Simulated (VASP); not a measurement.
# MgTe2Pb: what each functional gives, and what it costs, part 2 of 3

Aim: the band gap of MgTe2Pb at many levels of theory on one cell, with the cost of each. The cell is invented: it takes the structure of a Materials Project entry for MgCdTe2 (space group 115 there), with some of its atoms replaced by other elements, volume scaled by an estimate. It may not be a known or stable phase. LASPH is on for some levels and off for others; the table marks which.

VASP 6.6.1, plane waves and PAW; the level of theory is named at each step.

Still holding for the runs below: Spin-orbit coupling is off here; with elements this heavy it splits and shifts levels by tenths of an eV or more.

So far, least gap on mesh and path (eV): step 4 (bands, level PBE, k 3×3×2) 0.890; step 5 (bands, level LDA, k 3×3×2) 0.758; step 6 (bands, level PBEsol, k 3×3×2) 0.815; step 7 (bands, level r2SCAN, k 3×3×2) 1.06. The relaxed cell has a = 4.856, c = 6.989 Å (conventional setting).

## 8. Bands with TB-mBJ, k 3×3×2

This step: TB-mBJ; plane waves and PAW (Pb_d, Te, Mg); invented cell (VASP 6.6.1).

TB-mBJ is a local potential fitted to gaps: it costs far less than a hybrid but gives no energy.

INCAR reads:

```
SYSTEM = MgTe2Pb
PREC = Accurate
ENCUT = 400
EDIFF = 1E-06
NELM = 150
ISMEAR = 0
SIGMA = 0.02
LREAL = .FALSE.
ALGO = Normal
METAGGA = MBJ
LASPH = .TRUE.
NBANDS = 28
LORBIT = 11
LWAVE = .FALSE.
LCHARG = .FALSE.
KPAR = 2
NCORE = 2
```

POSCAR reads:

```
MgTe2Pb
1.0
    4.8556872069      0.0000000000      0.0000000000
    0.0000000000      4.8556872069      0.0000000000
    0.0000000000      0.0000000000      6.9888935447
Pb Te Mg
1 2 1
Direct
    0.0000000000      0.0000000000      0.0000000000
    0.0000000000      0.5000000000      0.2884569215
    0.5000000000      0.0000000000      0.7115430785
    0.5000000000      0.5000000000      0.5000000000
```

KPOINTS reads:

```
Automatic mesh
0
Gamma
3 3 2
0 0 0
```

KPOINTS_OPT reads:

```
Line mode
16
Line-mode
Reciprocal
  0.00000000   0.00000000   0.00000000 GAMMA
  0.00000000   0.50000000   0.00000000 X

  0.00000000   0.50000000   0.00000000 X
  0.50000000   0.50000000   0.00000000 M

  0.50000000   0.50000000   0.00000000 M
  0.00000000   0.00000000   0.00000000 GAMMA

  0.00000000   0.00000000   0.00000000 GAMMA
  0.00000000   0.00000000   0.50000000 Z

  0.00000000   0.00000000   0.50000000 Z
  0.00000000   0.50000000   0.50000000 R

  0.00000000   0.50000000   0.50000000 R
  0.50000000   0.50000000   0.50000000 A

  0.50000000   0.50000000   0.50000000 A
  0.00000000   0.00000000   0.50000000 Z

  0.00000000   0.50000000   0.00000000 X
  0.00000000   0.50000000   0.50000000 R

  0.50000000   0.50000000   0.00000000 M
  0.50000000   0.50000000   0.50000000 A
```

The projector-augmented-wave data sets are Pb_d, Te and Mg (PBE family, release 64).

Run with:

```sh
$ mpirun -np 4 vasp_std
```

Elapsed: 36 s, on 4 MPI ranks of Intel Xeon 6975P-C (Granite Rapids), shared host; peak memory 0.7 GiB; 2.2 min of CPU time.

This functional is a potential without an energy, so its energies, forces and stress mean nothing and are not read.

Electronic bands along the path, in eV, zero at the valence-band top; v1 is the highest filled band, c1 the lowest empty one:

| point | v4 | v3 | v2 | v1 | c1 | c2 | c3 | c4 |
| --- | --- | --- | --- | --- | --- | --- | --- | --- |
| Γ | -1.84 | -1.71 | -1.39 | -1.39 | 1.86 | 2.37 | 2.40 | 2.40 |
| 0.47 of the way | -2.36 | -2.01 | -1.49 | -0.67 | 2.01 | 2.55 | 2.71 | 3.03 |
| X | -2.68 | -1.96 | -1.81 | -0.31 | 2.60 | 2.63 | 2.78 | 3.31 |
| 0.47 of the way | -2.64 | -2.33 | -2.27 | -0.53 | 2.06 | 2.09 | 3.70 | 3.96 |
| M | -2.57 | -2.57 | -2.34 | -1.16 | 1.48 | 1.48 | 3.30 | 4.87 |
| 0.47 of the way | -2.75 | -2.15 | -2.08 | -0.51 | 1.79 | 2.64 | 3.38 | 4.21 |
| Γ | -1.84 | -1.71 | -1.39 | -1.39 | 1.86 | 2.37 | 2.40 | 2.40 |
| 0.47 of the way | -2.42 | -1.58 | -1.58 | -1.00 | 1.74 | 2.58 | 2.64 | 2.64 |
| Z | -2.16 | -1.94 | -1.94 | -0.55 | 1.52 | 2.91 | 2.98 | 2.98 |
| 0.53 of the way | -2.10 | -2.05 | -1.85 | -0.88 | 2.12 | 2.68 | 2.69 | 3.27 |
| R | -1.95 | -1.89 | -1.78 | -1.56 | 1.75 | 2.44 | 3.17 | 3.48 |
| 0.47 of the way | -2.59 | -2.24 | -2.02 | -0.54 | 2.22 | 2.31 | 3.76 | 4.25 |
| A | -2.73 | -2.73 | -2.55 | 0.00 | 2.66 | 2.66 | 3.46 | 4.31 |
| 0.47 of the way | -2.76 | -2.13 | -1.79 | -0.52 | 1.98 | 2.86 | 3.35 | 4.60 |
| Z | -2.16 | -1.94 | -1.94 | -0.55 | 1.52 | 2.91 | 2.98 | 2.98 |
| jump to X | -2.68 | -1.96 | -1.81 | -0.31 | 2.60 | 2.63 | 2.78 | 3.31 |
| 0.47 of the way | -2.29 | -1.96 | -1.80 | -0.76 | 2.22 | 2.61 | 2.87 | 3.37 |
| R | -1.95 | -1.89 | -1.78 | -1.56 | 1.75 | 2.44 | 3.17 | 3.48 |
| jump to M | -2.57 | -2.57 | -2.34 | -1.16 | 1.48 | 1.48 | 3.30 | 4.87 |
| 0.47 of the way | -2.65 | -2.65 | -2.43 | -0.63 | 1.89 | 1.89 | 3.68 | 4.22 |
| A | -2.73 | -2.73 | -2.55 | 0.00 | 2.66 | 2.66 | 3.46 | 4.31 |

Of the projections kept (Pb, Te, Mg), the largest for each band there; the rest of the weight can lie on other orbitals:

| point | v4 | v3 | v2 | v1 | c1 | c2 | c3 | c4 |
| --- | --- | --- | --- | --- | --- | --- | --- | --- |
| Γ | Te 0.72 | Te 0.85 | Te 0.90 | Te 0.90 | Pb 0.64 | Te 0.51 | Pb 0.72 | Pb 0.72 |
| X | Te 0.76 | Te 0.94 | Te 0.79 | Te 0.79 | Pb 0.66 | Te 0.47 | Pb 0.73 | Te 0.52 |
| M | Te 0.79 | Te 0.79 | Te 0.93 | Te 0.78 | Pb 0.61 | Pb 0.61 | Te 0.47 | Pb 0.56 |
| Γ | Te 0.72 | Te 0.85 | Te 0.90 | Te 0.90 | Pb 0.64 | Te 0.51 | Pb 0.72 | Pb 0.72 |
| Z | Te 0.93 | Te 0.78 | Te 0.78 | Te 0.80 | Pb 0.76 | Te 0.53 | Pb 0.66 | Pb 0.66 |
| R | Te 0.94 | Te 0.88 | Te 0.80 | Te 0.78 | Pb 0.42 | Pb 0.73 | Pb 0.62 | Te 0.43 |

The gap is 1.48 eV, indirect, from A to M. Against PBE that is +0.59 eV; this run took 1.7 times the core time.

## 9. Starting orbitals for the hybrid

This step: PBE; plane waves and PAW (Pb_d, Te, Mg); invented cell (VASP 6.6.1).

A hybrid converges badly from random orbitals, so a cheap semilocal run writes a WAVECAR on the same mesh first.

INCAR reads:

```
SYSTEM = MgTe2Pb
PREC = Accurate
ENCUT = 400
EDIFF = 1E-05
NELM = 100
ISMEAR = 0
SIGMA = 0.02
LREAL = .FALSE.
ALGO = Normal
GGA = PE
NBANDS = 20
LORBIT = 11
LWAVE = .TRUE.
LCHARG = .FALSE.
KPAR = 2
NCORE = 2
```

POSCAR is that of step 8.

KPOINTS is that of step 8.

Run with:

```sh
$ mpirun -np 4 vasp_std
```

Run time: 3.2 s. Hardware: 4 MPI ranks; peak memory 0.61 GiB; 6.9 s of CPU time.

Numbers from this step:

* SCF cycles: 12
* bands: 20
* free energy (TOTEN): -13.38 eV
* Fermi energy: 2.665 eV
* pressure: 0.1136 GPa
* valence top at k: 0.3333, 0.3333, 0.5
* conduction bottom at k: 0, 0, 0.5
* gap on the k-mesh: 1.364 eV
* least direct gap on the k-mesh: 1.544 eV

The run ends at a pressure of 0.11 GPa, with forces up to 0.048 eV/Å.

## 10. Bands with HSE06, k 3×3×2

This step: HSE06; plane waves and PAW (Pb_d, Te, Mg); invented cell (VASP 6.6.1).

HSE06 mixes in a quarter of exact exchange at short range, at far higher cost; in semiconductors this cures much of the gap error, while metals seldom gain.

INCAR reads:

```
SYSTEM = MgTe2Pb
PREC = Accurate
ENCUT = 400
EDIFF = 1E-06
NELM = 100
ISMEAR = 0
SIGMA = 0.02
LREAL = .FALSE.
ALGO = Normal
LHFCALC = .TRUE.
AEXX = 0.25
GGA = PE
HFSCREEN = 0.2
LASPH = .TRUE.
NBANDS = 20
PRECFOCK = Fast
LORBIT = 11
LWAVE = .FALSE.
LCHARG = .FALSE.
KPAR = 2
```

POSCAR is that of step 9.

KPOINTS is that of step 9.

Edit KPOINTS_OPT of step 8 so:

```diff
@@ -1,3 +1,3 @@
 Line mode
-16
+6
 Line-mode
```

The run starts from files that an earlier step left in the folder.

Run with:

```sh
$ mpirun -np 4 vasp_std
```

The job ended after 2 min (4 MPI ranks; peak memory 1.2 GiB; 7.9 min of CPU time).

The k-mesh is coarse for exact exchange; levels may shift by about 0.1 eV on a finer one.

Electronic bands along the path, in eV, zero at the valence-band top; v1 is the highest filled band, c1 the lowest empty one:

| point | v4 | v3 | v2 | v1 | c1 | c2 | c3 | c4 |
| --- | --- | --- | --- | --- | --- | --- | --- | --- |
| Γ | -2.18 | -1.87 | -1.49 | -1.49 | 1.82 | 2.16 | 2.66 | 2.66 |
| 0.40 of the way | -2.69 | -2.12 | -1.58 | -0.85 | 2.01 | 2.55 | 2.78 | 3.11 |
| X | -3.05 | -2.10 | -2.04 | -0.33 | 2.76 | 2.77 | 3.09 | 3.26 |
| 0.40 of the way | -3.00 | -2.56 | -2.45 | -0.48 | 2.23 | 2.24 | 3.75 | 4.07 |
| M | -2.90 | -2.90 | -2.59 | -1.38 | 1.35 | 1.35 | 3.29 | 5.40 |
| 0.40 of the way | -3.14 | -2.50 | -2.41 | -0.67 | 1.70 | 2.53 | 3.97 | 4.26 |
| Γ | -2.18 | -1.87 | -1.49 | -1.49 | 1.82 | 2.16 | 2.66 | 2.66 |
| 0.40 of the way | -2.75 | -1.67 | -1.67 | -1.24 | 1.72 | 2.38 | 2.87 | 2.87 |
| Z | -2.36 | -2.20 | -2.20 | -0.60 | 1.43 | 2.89 | 3.19 | 3.33 |
| 0.40 of the way | -2.37 | -2.27 | -2.13 | -0.75 | 2.06 | 2.75 | 3.12 | 3.28 |
| R | -2.09 | -2.06 | -2.00 | -1.80 | 1.64 | 2.69 | 3.44 | 3.63 |
| 0.40 of the way | -2.78 | -2.41 | -2.15 | -0.78 | 2.15 | 2.47 | 4.01 | 4.25 |
| A | -3.11 | -3.11 | -2.87 | 0.00 | 2.80 | 2.80 | 3.78 | 4.32 |
| 0.40 of the way | -3.21 | -2.46 | -2.06 | -0.52 | 2.06 | 3.01 | 3.83 | 4.59 |
| Z | -2.36 | -2.20 | -2.20 | -0.60 | 1.43 | 2.89 | 3.19 | 3.33 |
| jump to X | -3.05 | -2.10 | -2.04 | -0.33 | 2.76 | 2.77 | 3.09 | 3.26 |
| 0.40 of the way | -2.66 | -2.10 | -2.03 | -0.73 | 2.33 | 2.94 | 3.00 | 3.39 |
| R | -2.09 | -2.06 | -2.00 | -1.80 | 1.64 | 2.69 | 3.44 | 3.63 |
| jump to M | -2.90 | -2.90 | -2.59 | -1.38 | 1.35 | 1.35 | 3.29 | 5.40 |
| 0.40 of the way | -2.98 | -2.98 | -2.69 | -0.89 | 1.71 | 1.71 | 3.63 | 4.82 |
| A | -3.11 | -3.11 | -2.87 | 0.00 | 2.80 | 2.80 | 3.78 | 4.32 |

Of the projections kept (Pb, Te, Mg), the largest for each band there; the rest of the weight can lie on other orbitals:

| point | v4 | v3 | v2 | v1 | c1 | c2 | c3 | c4 |
| --- | --- | --- | --- | --- | --- | --- | --- | --- |
| Γ | Te 0.70 | Te 0.85 | Te 0.91 | Te 0.91 | Pb 0.57 | Te 0.48 | Pb 0.72 | Pb 0.72 |
| X | Te 0.76 | Te 0.93 | Te 0.80 | Te 0.77 | Pb 0.64 | Te 0.50 | Pb 0.72 | Te 0.52 |
| M | Te 0.79 | Te 0.79 | Te 0.93 | Te 0.76 | Pb 0.59 | Pb 0.59 | Mg 0.51 | Pb 0.55 |
| Γ | Te 0.70 | Te 0.85 | Te 0.91 | Te 0.91 | Pb 0.57 | Te 0.48 | Pb 0.72 | Pb 0.72 |
| Z | Te 0.93 | Te 0.78 | Te 0.78 | Te 0.78 | Pb 0.73 | Te 0.49 | Te 0.64 | Pb 0.64 |
| R | Te 0.93 | Te 0.87 | Te 0.80 | Te 0.77 | Te 0.37 | Pb 0.73 | Pb 0.61 | Te 0.39 |

The gap is 1.35 eV, indirect, from A to M. Against PBE that is +0.46 eV; this run took 5.7 times the core time, on fewer points of the path.

## 11. Bands with LAK, k 3×3×2

This step: LAK; plane waves and PAW (Pb_d, Te, Mg); invented cell (VASP 6.6.1).

LAK is a meta-GGA built to open gaps without exact exchange.

INCAR reads:

```
SYSTEM = MgTe2Pb
PREC = Accurate
ENCUT = 400
EDIFF = 1E-06
NELM = 100
ISMEAR = 0
SIGMA = 0.02
LREAL = .FALSE.
ALGO = Normal
METAGGA = LAK
LASPH = .TRUE.
NBANDS = 28
LORBIT = 11
LWAVE = .FALSE.
LCHARG = .FALSE.
KPAR = 2
NCORE = 2
```

POSCAR is that of step 10.

KPOINTS is that of step 10.

Edit KPOINTS_OPT of step 10 so:

```diff
@@ -1,3 +1,3 @@
 Line mode
-6
+16
 Line-mode
```

Run with:

```sh
$ mpirun -np 4 vasp_std
```

Wall time 65 s (4 MPI ranks); peak memory 0.69 GiB.

The electronic bands at the labelled points (eV, zero at the valence-band top; v1 is the highest filled band, c1 the lowest empty one):

| point | v4 | v3 | v2 | v1 | c1 | c2 | c3 | c4 |
| --- | --- | --- | --- | --- | --- | --- | --- | --- |
| Γ | -2.04 | -1.81 | -1.46 | -1.46 | 1.52 | 1.92 | 2.29 | 2.29 |
| 0.47 of the way | -2.55 | -2.15 | -1.57 | -0.73 | 1.70 | 2.36 | 2.45 | 2.92 |
| X | -2.96 | -2.09 | -1.94 | -0.32 | 2.35 | 2.48 | 2.71 | 3.05 |
| 0.47 of the way | -2.88 | -2.53 | -2.46 | -0.59 | 1.70 | 1.75 | 3.65 | 3.77 |
| M | -2.78 | -2.78 | -2.54 | -1.32 | 1.00 | 1.00 | 2.90 | 5.01 |
| 0.47 of the way | -3.01 | -2.31 | -2.24 | -0.57 | 1.43 | 2.38 | 3.33 | 4.16 |
| Γ | -2.04 | -1.81 | -1.46 | -1.46 | 1.52 | 1.92 | 2.29 | 2.29 |
| 0.47 of the way | -2.62 | -1.68 | -1.68 | -1.10 | 1.43 | 2.20 | 2.56 | 2.56 |
| Z | -2.32 | -2.09 | -2.09 | -0.61 | 1.20 | 2.69 | 2.83 | 2.93 |
| 0.53 of the way | -2.26 | -2.19 | -1.99 | -0.96 | 1.86 | 2.53 | 2.60 | 3.01 |
| R | -2.08 | -2.01 | -1.90 | -1.72 | 1.38 | 2.33 | 3.11 | 3.29 |
| 0.47 of the way | -2.84 | -2.40 | -2.17 | -0.60 | 1.93 | 2.07 | 3.79 | 3.85 |
| A | -3.00 | -3.00 | -2.80 | 0.00 | 2.39 | 2.39 | 3.42 | 4.01 |
| 0.47 of the way | -3.05 | -2.27 | -1.91 | -0.57 | 1.72 | 2.66 | 3.29 | 4.22 |
| Z | -2.32 | -2.09 | -2.09 | -0.61 | 1.20 | 2.69 | 2.83 | 2.93 |
| jump to X | -2.96 | -2.09 | -1.94 | -0.32 | 2.35 | 2.48 | 2.71 | 3.05 |
| 0.47 of the way | -2.49 | -2.08 | -1.92 | -0.83 | 1.90 | 2.52 | 2.77 | 3.11 |
| R | -2.08 | -2.01 | -1.90 | -1.72 | 1.38 | 2.33 | 3.11 | 3.29 |
| jump to M | -2.78 | -2.78 | -2.54 | -1.32 | 1.00 | 1.00 | 2.90 | 5.01 |
| 0.47 of the way | -2.88 | -2.88 | -2.65 | -0.73 | 1.47 | 1.47 | 3.34 | 4.29 |
| A | -3.00 | -3.00 | -2.80 | 0.00 | 2.39 | 2.39 | 3.42 | 4.01 |

Of the projections kept (Pb, Te, Mg), the largest for each band there; the rest of the weight can lie on other orbitals:

| point | v4 | v3 | v2 | v1 | c1 | c2 | c3 | c4 |
| --- | --- | --- | --- | --- | --- | --- | --- | --- |
| Γ | Te 0.70 | Te 0.84 | Te 0.90 | Te 0.90 | Pb 0.55 | Te 0.49 | Pb 0.71 | Pb 0.71 |
| X | Te 0.74 | Te 0.93 | Te 0.78 | Te 0.77 | Te 0.52 | Pb 0.63 | Pb 0.72 | Te 0.53 |
| M | Te 0.77 | Te 0.77 | Te 0.92 | Te 0.76 | Pb 0.58 | Pb 0.58 | Mg 0.51 | Pb 0.55 |
| Γ | Te 0.70 | Te 0.84 | Te 0.90 | Te 0.90 | Pb 0.55 | Te 0.49 | Pb 0.71 | Pb 0.71 |
| Z | Te 0.91 | Te 0.77 | Te 0.77 | Te 0.78 | Pb 0.74 | Te 0.50 | Te 0.67 | Pb 0.64 |
| R | Te 0.93 | Te 0.86 | Te 0.79 | Te 0.77 | Te 0.39 | Pb 0.72 | Pb 0.61 | Te 0.40 |

The gap is 1.00 eV, indirect, from A to M. Against PBE that is +0.11 eV; this run took 3.1 times the core time.

## 12. Bands with r2SCAN50, k 3×3×2

This step: r2SCAN50; plane waves and PAW (Pb_d, Te, Mg); invented cell (VASP 6.6.1).

r2SCAN50 takes half of its exchange as exact exchange.

Edit INCAR of step 11 so:

```diff
@@ -9,5 +9,9 @@
 ALGO = Normal
-METAGGA = LAK
+LHFCALC = .TRUE.
+AEXX = 0.5
+METAGGA = R2SCAN
 LASPH = .TRUE.
-NBANDS = 28
+NBANDS = 20
+PRECFOCK = Fast
+HFRCUT = -1
 LORBIT = 11
@@ -16,2 +20 @@
 KPAR = 2
-NCORE = 2
```

POSCAR is that of step 11.

KPOINTS is that of step 11.

Edit KPOINTS_OPT of step 11 so:

```diff
@@ -1,3 +1,3 @@
 Line mode
-16
+6
 Line-mode
```

Run with:

```sh
$ mpirun -np 4 vasp_std
```

The job ended after 2.5 min (4 MPI ranks; peak memory 0.92 GiB).

The k-mesh is coarse for unscreened exact exchange, which converges slowly with it.

The electronic bands at the labelled points (eV, zero at the valence-band top; v1 is the highest filled band, c1 the lowest empty one):

| point | v4 | v3 | v2 | v1 | c1 | c2 | c3 | c4 |
| --- | --- | --- | --- | --- | --- | --- | --- | --- |
| Γ | -2.40 | -2.11 | -1.77 | -1.77 | 3.61 | 4.07 | 4.64 | 4.64 |
| 0.40 of the way | -3.13 | -2.37 | -1.87 | -0.91 | 3.82 | 4.42 | 4.78 | 5.14 |
| X | -3.51 | -2.47 | -2.37 | -0.36 | 4.67 | 4.74 | 5.13 | 5.33 |
| 0.40 of the way | -3.46 | -2.93 | -2.77 | -0.48 | 4.08 | 4.12 | 5.75 | 6.21 |
| M | -3.33 | -3.33 | -3.00 | -1.67 | 3.12 | 3.12 | 5.21 | 7.66 |
| 0.40 of the way | -3.58 | -2.84 | -2.73 | -0.69 | 3.50 | 4.45 | 6.03 | 6.36 |
| Γ | -2.40 | -2.11 | -1.77 | -1.77 | 3.61 | 4.07 | 4.64 | 4.64 |
| 0.40 of the way | -3.13 | -1.96 | -1.96 | -1.34 | 3.50 | 4.33 | 4.87 | 4.87 |
| Z | -2.75 | -2.54 | -2.54 | -0.66 | 3.21 | 4.99 | 5.15 | 5.37 |
| 0.40 of the way | -2.69 | -2.66 | -2.48 | -0.77 | 3.90 | 4.74 | 5.13 | 5.29 |
| R | -2.45 | -2.41 | -2.34 | -2.04 | 3.54 | 4.66 | 5.45 | 5.73 |
| 0.40 of the way | -3.14 | -2.73 | -2.51 | -0.85 | 4.07 | 4.37 | 6.09 | 6.22 |
| A | -3.56 | -3.56 | -3.36 | 0.00 | 4.77 | 4.77 | 5.83 | 6.26 |
| 0.40 of the way | -3.65 | -2.80 | -2.34 | -0.54 | 3.95 | 5.01 | 5.88 | 6.56 |
| Z | -2.75 | -2.54 | -2.54 | -0.66 | 3.21 | 4.99 | 5.15 | 5.37 |
| jump to X | -3.51 | -2.47 | -2.37 | -0.36 | 4.67 | 4.74 | 5.13 | 5.33 |
| 0.40 of the way | -3.05 | -2.46 | -2.36 | -0.79 | 4.24 | 4.94 | 4.95 | 5.46 |
| R | -2.45 | -2.41 | -2.34 | -2.04 | 3.54 | 4.66 | 5.45 | 5.73 |
| jump to M | -3.33 | -3.33 | -3.00 | -1.67 | 3.12 | 3.12 | 5.21 | 7.66 |
| 0.40 of the way | -3.41 | -3.41 | -3.12 | -1.02 | 3.51 | 3.51 | 5.60 | 6.95 |
| A | -3.56 | -3.56 | -3.36 | 0.00 | 4.77 | 4.77 | 5.83 | 6.26 |

Of the projections kept (Pb, Te, Mg), the largest for each band there; the rest of the weight can lie on other orbitals:

| point | v4 | v3 | v2 | v1 | c1 | c2 | c3 | c4 |
| --- | --- | --- | --- | --- | --- | --- | --- | --- |
| Γ | Te 0.70 | Te 0.88 | Te 0.92 | Te 0.92 | Pb 0.58 | Te 0.49 | Pb 0.72 | Pb 0.72 |
| X | Te 0.79 | Te 0.94 | Te 0.82 | Te 0.77 | Pb 0.64 | Te 0.51 | Pb 0.73 | Te 0.53 |
| M | Te 0.81 | Te 0.81 | Te 0.93 | Te 0.75 | Pb 0.58 | Pb 0.58 | Mg 0.54 | Pb 0.54 |
| Γ | Te 0.70 | Te 0.88 | Te 0.92 | Te 0.92 | Pb 0.58 | Te 0.49 | Pb 0.72 | Pb 0.72 |
| Z | Te 0.93 | Te 0.81 | Te 0.81 | Te 0.78 | Pb 0.71 | Mg 0.49 | Te 0.65 | Pb 0.65 |
| R | Te 0.94 | Te 0.89 | Te 0.83 | Te 0.77 | Te 0.39 | Pb 0.73 | Pb 0.61 | Te 0.39 |

The gap is 3.12 eV, indirect, from A to M. Against PBE that is +2.23 eV; this run took 7.0 times the core time, on fewer points of the path.

## 13. Bands with B3LYP, k 3×3×2

This step: B3LYP; plane waves and PAW (Pb_d, Te, Mg); invented cell (VASP 6.6.1).

B3LYP, with a fifth of exact exchange, was fitted to molecules.

Edit INCAR of step 12 so:

```diff
@@ -10,4 +10,7 @@
 LHFCALC = .TRUE.
-AEXX = 0.5
-METAGGA = R2SCAN
+AEXX = 0.2
+GGA = B3
+AGGAX = 0.72
+AGGAC = 0.81
+ALDAC = 0.19
 LASPH = .TRUE.
```

POSCAR is that of step 12.

KPOINTS is that of step 12.

KPOINTS_OPT is that of step 12.

Run with:

```sh
$ mpirun -np 4 vasp_std
```

Run time: 2 min. Hardware: 4 MPI ranks; peak memory 0.84 GiB.

The electronic bands at the labelled points (eV, zero at the valence-band top; v1 is the highest filled band, c1 the lowest empty one):

| point | v4 | v3 | v2 | v1 | c1 | c2 | c3 | c4 |
| --- | --- | --- | --- | --- | --- | --- | --- | --- |
| Γ | -2.19 | -1.81 | -1.45 | -1.45 | 2.26 | 2.62 | 3.04 | 3.04 |
| 0.40 of the way | -2.66 | -2.05 | -1.54 | -0.83 | 2.43 | 2.99 | 3.16 | 3.49 |
| X | -3.04 | -2.08 | -2.00 | -0.34 | 3.19 | 3.20 | 3.45 | 3.68 |
| 0.40 of the way | -2.98 | -2.51 | -2.39 | -0.45 | 2.62 | 2.68 | 4.16 | 4.47 |
| M | -2.86 | -2.86 | -2.55 | -1.41 | 1.80 | 1.80 | 3.75 | 5.72 |
| 0.40 of the way | -3.08 | -2.45 | -2.35 | -0.64 | 2.12 | 2.97 | 4.35 | 4.68 |
| Γ | -2.19 | -1.81 | -1.45 | -1.45 | 2.26 | 2.62 | 3.04 | 3.04 |
| 0.40 of the way | -2.71 | -1.63 | -1.63 | -1.21 | 2.15 | 2.84 | 3.25 | 3.25 |
| Z | -2.32 | -2.15 | -2.15 | -0.59 | 1.86 | 3.32 | 3.68 | 3.68 |
| 0.40 of the way | -2.32 | -2.24 | -2.09 | -0.71 | 2.45 | 3.15 | 3.48 | 3.73 |
| R | -2.06 | -2.04 | -1.96 | -1.77 | 2.04 | 3.07 | 3.84 | 4.07 |
| 0.40 of the way | -2.73 | -2.35 | -2.12 | -0.76 | 2.54 | 2.86 | 4.38 | 4.72 |
| A | -3.07 | -3.07 | -2.85 | 0.00 | 3.19 | 3.19 | 4.21 | 4.85 |
| 0.40 of the way | -3.16 | -2.41 | -2.00 | -0.50 | 2.44 | 3.40 | 4.21 | 5.11 |
| Z | -2.32 | -2.15 | -2.15 | -0.59 | 1.86 | 3.32 | 3.68 | 3.68 |
| jump to X | -3.04 | -2.08 | -2.00 | -0.34 | 3.19 | 3.20 | 3.45 | 3.68 |
| 0.40 of the way | -2.64 | -2.07 | -1.99 | -0.72 | 2.72 | 3.30 | 3.42 | 3.84 |
| R | -2.06 | -2.04 | -1.96 | -1.77 | 2.04 | 3.07 | 3.84 | 4.07 |
| jump to M | -2.86 | -2.86 | -2.55 | -1.41 | 1.80 | 1.80 | 3.75 | 5.72 |
| 0.40 of the way | -2.93 | -2.93 | -2.65 | -0.88 | 2.15 | 2.15 | 4.08 | 5.18 |
| A | -3.07 | -3.07 | -2.85 | 0.00 | 3.19 | 3.19 | 4.21 | 4.85 |

Of the projections kept (Pb, Te, Mg), the largest for each band there; the rest of the weight can lie on other orbitals:

| point | v4 | v3 | v2 | v1 | c1 | c2 | c3 | c4 |
| --- | --- | --- | --- | --- | --- | --- | --- | --- |
| Γ | Te 0.70 | Te 0.85 | Te 0.91 | Te 0.91 | Pb 0.60 | Te 0.48 | Pb 0.72 | Pb 0.72 |
| X | Te 0.75 | Te 0.93 | Te 0.79 | Te 0.78 | Pb 0.64 | Te 0.50 | Pb 0.72 | Te 0.51 |
| M | Te 0.78 | Te 0.78 | Te 0.92 | Te 0.77 | Pb 0.59 | Pb 0.59 | Mg 0.52 | Pb 0.55 |
| Γ | Te 0.70 | Te 0.85 | Te 0.91 | Te 0.91 | Pb 0.60 | Te 0.48 | Pb 0.72 | Pb 0.72 |
| Z | Te 0.92 | Te 0.77 | Te 0.77 | Te 0.79 | Pb 0.73 | Mg 0.49 | Pb 0.64 | Pb 0.64 |
| R | Te 0.93 | Te 0.87 | Te 0.79 | Te 0.79 | Te 0.37 | Pb 0.73 | Pb 0.61 | Te 0.39 |

The gap is 1.80 eV, indirect, from A to M. Against PBE that is +0.91 eV; this run took 5.9 times the core time, on fewer points of the path.

(Continued in part 3 of 3.)

[Lines on the potential files, build, host, timing and source positions are cut from VASP's logs without a mark.]

[Logs are printed without paths, hosts, clocks, repeated set-up lines and the standing remarks that a program may print on its own settings, such as how far it seeks lower states.]

[Hosts, paths, dates, database ids (printed as entryN), source tags and the programs' standing remarks are cut or masked in the printed files.]

[A measured line is paired with the nearest computed mode of its activity, which favours agreement.]

[In band tables of VASP the shares of atoms and orbitals are scaled to a sum of 1 inside the atoms' spheres.]
